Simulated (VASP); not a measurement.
Set up this calculation in VASP 6.6.1, as the native input.

| Property | Result |
| --- | --- |
| Task | single point |
| Functional | PBE |
| Potentials or basis | VASP PAW PBE potentials, release 64 (Pd, Al) |
| Cutoff | 520 eV |
| k mesh | 7 × 7 × 7 |
| Occupations | fermi-dirac, width 0.05 eV |
| Spin | no spin polarisation |
| Further INCAR settings | ALGO = Normal; EDIFF = 1e-07; NBANDS = 18 |

The structure of Al3Pd lies in POSCAR:

```
Al3Pd
1.0
    3.9469100000      0.0000000000      0.0000000000
    0.0000000000      3.9469100000      0.0000000000
    0.0000000000      0.0000000000      3.9469100000
Pd Al
1 3
Direct
   -0.0007550000      0.0004670000      0.0021640000
    0.4863710000      0.4926000000      0.0202370000
    0.4896700000      0.0045960000      0.4987390000
   -0.0025780000      0.5034160000      0.5031430000
```

The cell comes from a database or a generator and needn't be the stable form of this composition.

The cell isn't the ideal one: atoms moved at random, drawn with an rms of 0.05 Å.

One way to write it, as run:

INCAR

```
PREC = Accurate ; ENCUT = 520
EDIFF = 1E-7 ; ISMEAR = -1
SIGMA = 0.05 ; LREAL = False
LASPH = True ; NELM = 80
ALGO = Normal ; ISIF = 2
LWAVE = False ; LCHARG = False
GGA = PE ; NBANDS = 18
```

KPOINTS

```
Automatic mesh
0
Gamma
  7 7 7
```

Potentials or basis: VASP PAW PBE potentials, release 64 (Pd, Al).

Run with:

```bash
$ cat potpaw_PBE.64/Pd/POTCAR potpaw_PBE.64/Al/POTCAR > POTCAR
$ mpirun -np 1 vasp_std > vasp.out
```

Results of the run:

| Quantity | Value |
| --- | --- |
| Pressure | 1.6 GPa |
| Largest force | 0.556 eV/Å |
| Band gap on the k mesh | none (metal or under the smearing width) |

It took 2.1 min on 1 thread of Intel(R) Xeon(R) Platinum 8559C (Emerald Rapids), with other jobs on the host, peak memory 0.29 GiB.
